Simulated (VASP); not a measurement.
# WS2 in VASP: further runs, part 2 of 2

VASP 6.6.1. The steps go on from the part before.

## 3. Relaxation of cell and atoms, PBE+D3(BJ)

INCAR reads:

```
SYSTEM = WS2
PREC     = Accurate       ! precision mode
ENCUT    = 600            ! plane-wave cutoff, eV
EDIFF    = 1E-7           ! SCF threshold, eV
ISMEAR   = 0              ! smearing method
SIGMA    = 0.03           ! smearing width, eV
LREAL    = .FALSE.        ! projectors in reciprocal space
LASPH    = .TRUE.         ! aspherical terms in the spheres
NELM     = 80             ! most SCF steps
ALGO     = Normal         ! electronic algorithm
ISIF     = 3              ! what is computed and relaxed
LWAVE    = .FALSE.        ! write WAVECAR
LCHARG   = .FALSE.        ! write CHGCAR
GGA      = PE             ! functional
IVDW     = 12             ! dispersion correction
IBRION   = 2              ! ionic algorithm
NSW      = 90             ! ionic steps
EDIFFG   = -0.005         ! ionic threshold
LATTICE_CONSTRAINTS= .TRUE. .TRUE. .FALSE.
KPAR     = 4
```

KPOINTS reads:

```
regular mesh
0
G
  12 12 1
  0 0 0
```

POSCAR reads:

```
WS2                                     
1.0
    3.1584466696      0.0000000000      0.0000000000
   -1.5792233348      2.7352950572      0.0000000000
    0.0000000000      0.0000000000     27.2936903300
  S               W             
     4     2
Direct
     0.3333333300000021    0.6666666699999979    0.3313427262990614
     0.3333333300000021    0.6666666699999979    0.4467274414098505
     0.0000000000000000    0.0000000000000000    0.5537217678974192
     0.0000000000000000    0.0000000000000000    0.6691084078893410
     0.6666666699999979    0.3333333300000021    0.3891062035980324
     0.3333333300000021    0.6666666699999979    0.6113709329062974
```

Potentials or basis: VASP PAW PBE potentials, release 64 (S, W_sv).

The run is started by

```sh
cat potpaw_PBE.64/S/POTCAR potpaw_PBE.64/W_sv/POTCAR > POTCAR
mpirun -np 4 vasp_std > vasp.out
```

OUTCAR:

```text
SYSTEM = WS2
   PREC = Accurate
   ENCUT = 600
   EDIFF = 1E-7
   ISMEAR = 0
   LREAL = .FALSE.
   LASPH = .TRUE.
   NELM = 80
   ISIF = 3
   GGA = PE
   IVDW = 12
   IBRION = 2
   NSW = 90
   EDIFFG = -0.005
 IVDW          = 12

 ion  position               nearest neighbor table
   1  0.333  0.667  0.331-   5 2.41   5 2.41   5 2.41
   2  0.333  0.667  0.447-   5 2.41   5 2.41   5 2.41
   3  0.000  0.000  0.554-   6 2.41   6 2.41   6 2.41
   4  0.000  0.000  0.669-   6 2.41   6 2.41   6 2.41
   5  0.667  0.333  0.389-   2 2.41   2 2.41   2 2.41   1 2.41   1 2.41   1 2.41
   6  0.333  0.667  0.611-   3 2.41   3 2.41   3 2.41   4 2.41   4 2.41   4 2.41

  LATTYP: Found a hexagonal cell.
 ALAT       =     3.1584466696
 C/A-ratio  =     8.6414915891

  Lattice vectors:

 A1 = (   3.1584466696,   0.0000000000,   0.0000000000)
 A2 = (  -1.5792233348,   2.7352950572,   0.0000000000)
 A3 = (   0.0000000000,   0.0000000000,  27.2936903300)

Analysis of symmetry for initial positions (statically):
=====================================================================
 Subroutine PRICEL returns:
 Original cell was already a primitive cell.

 Routine SETGRP: Setting up the symmetry group for a
 hexagonal supercell.

 Subroutine GETGRP returns: Found  6 space group operations
 (whereof  6 operations were pure point group operations)
 out of a pool of 24 trial point group operations.

The static configuration has the point symmetry C_3v.

Analysis of symmetry for dynamics (positions and initial velocities):
=====================================================================
 Subroutine PRICEL returns:
 Original cell was already a primitive cell.

 Routine SETGRP: Setting up the symmetry group for a
 hexagonal supercell.

 Subroutine GETGRP returns: Found  6 space group operations
 (whereof  6 operations were pure point group operations)
[... 127 lines left out ...]
  Thomas-Fermi vector in A             =   2.120648
   LORBIT       =      0    0 simple, 1 ext, 2 COOP (PROOUT), +10 PAW based schemes
   GGA     = PE    functional components
   LHFCALC =     F    Hartree Fock is set to
   AEXX    =    0.0000 exact exchange contribution
   IVDW    =    12    specifies the selected vdW correction
   LEPSILON=     F    determine dielectric tensor
   LRPA    =     F    only Hartree local field effects (RPA)
 conjugate gradient relaxation of ions
 non-spin polarized calculation
 Gauss-broadening in eV      SIGMA  =   0.03
  energy-cutoff  :      600.00
  volume of cell :      235.80
 maximum number of plane-waves:      7899
 NGX is ok and might be reduce to    28
   NGX = 13   NGY = 13   NGZ =109

 number of electron      52.0000000 magnetization

 Free energy of the ion-electron system (eV)
  ---------------------------------------------------
  ext. energy  EPLUGINS =         0.00000000
  ---------------------------------------------------
  free energy    TOTEN  =       -47.26068613 eV

  energy without entropy =      -47.26068613  energy(sigma->0) =      -47.26068613

 E-fermi :   0.5812     XC(G=0):  -5.3126

 val. band max:        0.4238218112   @ k =   0.0000   0.0000   0.0000
 cond. band min:       1.8072651647   @ k =   0.1667   0.1667   0.0000
 fundamental gap:      1.3834433535
 Fermi energy:         0.5812433295

 k-point     1 :       0.0000    0.0000    0.0000
  band No.  band energies     occupation
      1     -74.0478      2.00000
      2     -73.9768      2.00000
      3     -38.3023      2.00000
      4     -38.2312      2.00000
      5     -38.1263      2.00000
      6     -38.1263      2.00000
[... 635 lines left out ...]
     30       3.2288      0.00000
     31       4.0501      0.00000

------------------------ aborting loop because EDIFF is reached ----------------------------------------

 Edisp (eV)   -2.21995

 E8    (eV) :    -0.9650

  FORCE on cell =-STRESS in cart. coord.  units (eV):
  Direction    XX          YY          ZZ          XY          YZ          ZX
  --------------------------------------------------------------------------------------
  -------------------------------------------------------------------------------------
  Total       0.00361     0.00361    -0.02276     0.00000     0.00000    -0.00000
  in kB       0.02455     0.02455    -0.15467     0.00000     0.00000    -0.00000
  external pressure =       -0.04 kB  Pullay stress =        0.00 kB

 VOLUME and BASIS-vectors are now :
 -----------------------------------------------------------------------------
  energy-cutoff  :      600.00
  volume of cell :      235.80
      direct lattice vectors                 reciprocal lattice vectors
     3.158446670  0.000000000  0.000000000     0.316611330  0.182795636  0.000000000
    -1.579223335  2.735295057  0.000000000     0.000000000  0.365591272  0.000000000
     0.000000000  0.000000000 27.293690330     0.000000000  0.000000000  0.036638505

 POSITION                                       TOTAL-FORCE (eV/Angst)
 -----------------------------------------------------------------------------------
     -0.00000      1.82353      9.04357        -0.000000     -0.000000      0.001378
     -0.00000      1.82353     12.19284         0.000000      0.000000     -0.000115
      0.00000      0.00000     15.11311        -0.000000      0.000000     -0.004546
      0.00000      0.00000     18.26244        -0.000000      0.000000      0.002955
      1.57922      0.91177     10.62014         0.000000      0.000000     -0.000957
     -0.00000      1.82353     16.68657        -0.000000     -0.000000      0.001285
 -----------------------------------------------------------------------------------
    total drift:                                0.000015     -0.000009     -0.000089

  FREE ENERGIE OF THE ION-ELECTRON SYSTEM (eV)
  ---------------------------------------------------
  free  energy   TOTEN  =       -49.4806364802 eV

  energy  without entropy=      -49.4806364802  energy(sigma->0) =      -49.48063648

 reached required accuracy - stopping structural energy minimisation
```

OSZICAR:

```text
N       E                     dE             d eps       ncg     rms          rms(c)
DAV:   1     0.532067860119E+03    0.53207E+03   -0.29505E+04  1418   0.163E+03
DAV:   2    -0.992642319031E+01   -0.54199E+03   -0.53158E+03  1547   0.377E+02
DAV:   3    -0.486678274343E+02   -0.38741E+02   -0.38489E+02  1463   0.982E+01
[... 17 lines left out ...]
DAV:  21    -0.472606783332E+02   -0.48476E-05   -0.56307E-07  1134   0.209E-03    0.490E-04
DAV:  22    -0.472606804574E+02   -0.21242E-05   -0.46063E-08  1028   0.711E-04    0.488E-04
DAV:  23    -0.472606827779E+02   -0.23206E-05   -0.52072E-08  1022   0.595E-04    0.418E-04
DAV:  24    -0.472606843226E+02   -0.15446E-05   -0.37095E-08  1028   0.463E-04    0.188E-04
DAV:  25    -0.472606860422E+02   -0.17196E-05   -0.65308E-08  1054   0.592E-04    0.394E-04
DAV:  26    -0.472606861297E+02   -0.87553E-07   -0.33529E-09   988   0.325E-04
   1 F= -.49480636E+02 E0= -.49480636E+02  d E =-.494806E+02
```

CONTCAR:

```text
WS2
   1.00000000000000
     3.1584466696000000    0.0000000000000000    0.0000000000000000
    -1.5792233348000000    2.7352950572000001    0.0000000000000000
     0.0000000000000000    0.0000000000000000   27.2936903300000004
  S               W
     4     2
Direct
     0.3333333300000021    0.6666666699999979    0.3313427262990629
     0.3333333300000021    0.6666666699999979    0.4467274414098483
     0.0000000000000000    0.0000000000000000    0.5537217678974216
     0.0000000000000000    0.0000000000000000    0.6691084078893397
     0.6666666699999979    0.3333333300000021    0.3891062035980326
     0.3333333300000021    0.6666666699999979    0.6113709329062971

  0.00000000E+00  0.00000000E+00  0.00000000E+00
  0.00000000E+00  0.00000000E+00  0.00000000E+00
  0.00000000E+00  0.00000000E+00  0.00000000E+00
  0.00000000E+00  0.00000000E+00  0.00000000E+00
  0.00000000E+00  0.00000000E+00  0.00000000E+00
  0.00000000E+00  0.00000000E+00  0.00000000E+00
```

Run time: 79 s. Hardware: 4 MPI ranks of AMD EPYC 9R45 (Zen 5), shared host; peak memory 0.48 GiB.

Results:

```
Free energy                  : -49.4806 eV
Largest force after relaxing : 0.005 eV/Å
Band gap on the k mesh       : 1.38 eV, indirect (least direct gap 1.85 eV)
Dispersion energy per atom   : -0.370 eV
```

Forces in eV/Å, atoms in the order of the input:
```
S    0.000  0.000  0.001
S    0.000  0.000  0.000
S    0.000  0.000 -0.005
S    0.000  0.000  0.003
W    0.000  0.000 -0.001
W    0.000  0.000  0.001
```

Final structure:
```cif
data_structure
_symmetry_space_group_name_H-M 'P 1'
_symmetry_Int_Tables_number 1
_cell_length_a 3.1584
_cell_length_b 3.1584
_cell_length_c 27.2937
_cell_angle_alpha 90.000
_cell_angle_beta 90.000
_cell_angle_gamma 120.000
_cell_volume 235.80
loop_
_atom_site_label
_atom_site_type_symbol
_atom_site_fract_x
_atom_site_fract_y
_atom_site_fract_z
_atom_site_occupancy
S1 S 0.33333 0.66667 0.33134 1
S2 S 0.33333 0.66667 0.44673 1
S3 S 0.00000 0.00000 0.55372 1
S4 S 0.00000 0.00000 0.66911 1
W1 W 0.66667 0.33333 0.38911 1
W2 W 0.33333 0.66667 0.61137 1
```

Levels at points of the mesh, in eV from the valence-band top:
```csv
k point,band 24,band 25,band 26,band 27,band 28,band 29
"(0.00, 0.00, 0.00)",-1.98,-0.77,0.00,2.44,2.44,2.51
"(0.50, 0.00, 0.00)",-1.60,-1.46,-1.35,2.48,2.56,2.84
```

Caveat: the relaxation stopped at its first step, so nothing moved; spin-orbit coupling is left out, which moves the levels of the heavy elements. A hybrid or GW would open this gap; PBE tends to underestimate it.
